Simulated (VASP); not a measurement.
# B4C: pressure against volume, fitted and tested on a withheld row

System: B4C, 12 B and 3 C in the cell, space group R-3m. From the study “B4C with r2SCAN: from relaxation to properties”.

Method: r2SCAN; plane waves and PAW (B, C) (VASP 6.6.1). Settings shared by all rows: PAW datasets (B, C), PAW release PBE 64, 4×4×4 k-mesh, ENCUT 520 eV, ISMEAR 0, SIGMA 0.05 eV. Semilocal functionals usually underestimate gaps. No search among competing phases was made, and a listed structure need not be the one stable at ambient conditions. All values are for a static lattice at zero temperature.

Each row is one run; the cell is scaled evenly and the fractional positions agree within 0.0002.

Results; the value marked ? is withheld:

```tsv
volume (Å³/atom)	pressure (GPa)
6.936	17.50
7.0836	?
7.2312	5.35
7.3787	0.04
7.5263	-4.81
7.6739	-9.25
7.8215	-13.31
```

Q: Fit the rows given and predict the pressure at volume = 7.0836 Å³/atom.

**Law.** The bulk modulus is B = −dP/d ln V, and it changes with volume, so the pressure is fitted as a parabola in u = ln(V/7.3787). In symbols, P = c0 + c1 u + c2 u², with pressure in GPa.

**Fit.** Least squares on 6 rows gives c0 = 0.045256, c1 = -254.666 and c2 = 441.772.

```tsv
volume (Å³/atom)	u	computed	fit	computed − fit
6.936	-0.061872	17.50	17.493	0.007
7.2312	-0.020192	5.35	5.368	-0.018
7.3787	0	0.04	0.045	-0.005
7.5263	0.019806	-4.81	-4.825	0.015
7.6739	0.039227	-9.25	-9.265	0.015
7.8215	0.058279	-13.31	-13.296	-0.014
```

At V = 7.3787, where u = 0, the slope gives B = −dP/d ln V = 255 GPa. The fit crosses zero pressure at u = 1.8e-4, V = 7.38 Å³/atom.

Shape and fractional positions are held, so this modulus can lie above that of a cell free to relax.

**Prediction.** At volume = 7.0836 Å³/atom, u = -0.040815, so the law predicts 11.175 GPa. The computed value is 11.15 GPa, 0.025 below the prediction (0.2 % of it). The row lies between fitted rows, so this is an interpolation. The miss is 1.9 times the rms residual of the fit, 0.013.

Measured cost of this study's runs, whether or not they are used above (VASP, SCF, r2SCAN, B4C, 15 atoms, k-mesh 4×4×4, cutoff 520 eV): 7 runs, 96 s to 2 min each, on 8 MPI ranks of AMD EPYC 7R43 (Zen 3), shared host.

[Lines on the potential files, build, host, timing and source positions are cut from VASP's logs without a mark.]

[Logs are printed without paths, hosts, clocks, repeated set-up lines and the standing remarks that a program may print on its own settings, such as how far it seeks lower states.]

[Hosts, paths, dates, database ids (printed as entryN), source tags and the programs' standing remarks are cut or masked in the printed files.]

[A measured line is paired with the nearest computed mode of its activity, which favours agreement.]

[In band tables of VASP the shares of atoms and orbitals are scaled to a sum of 1 inside the atoms' spheres.]
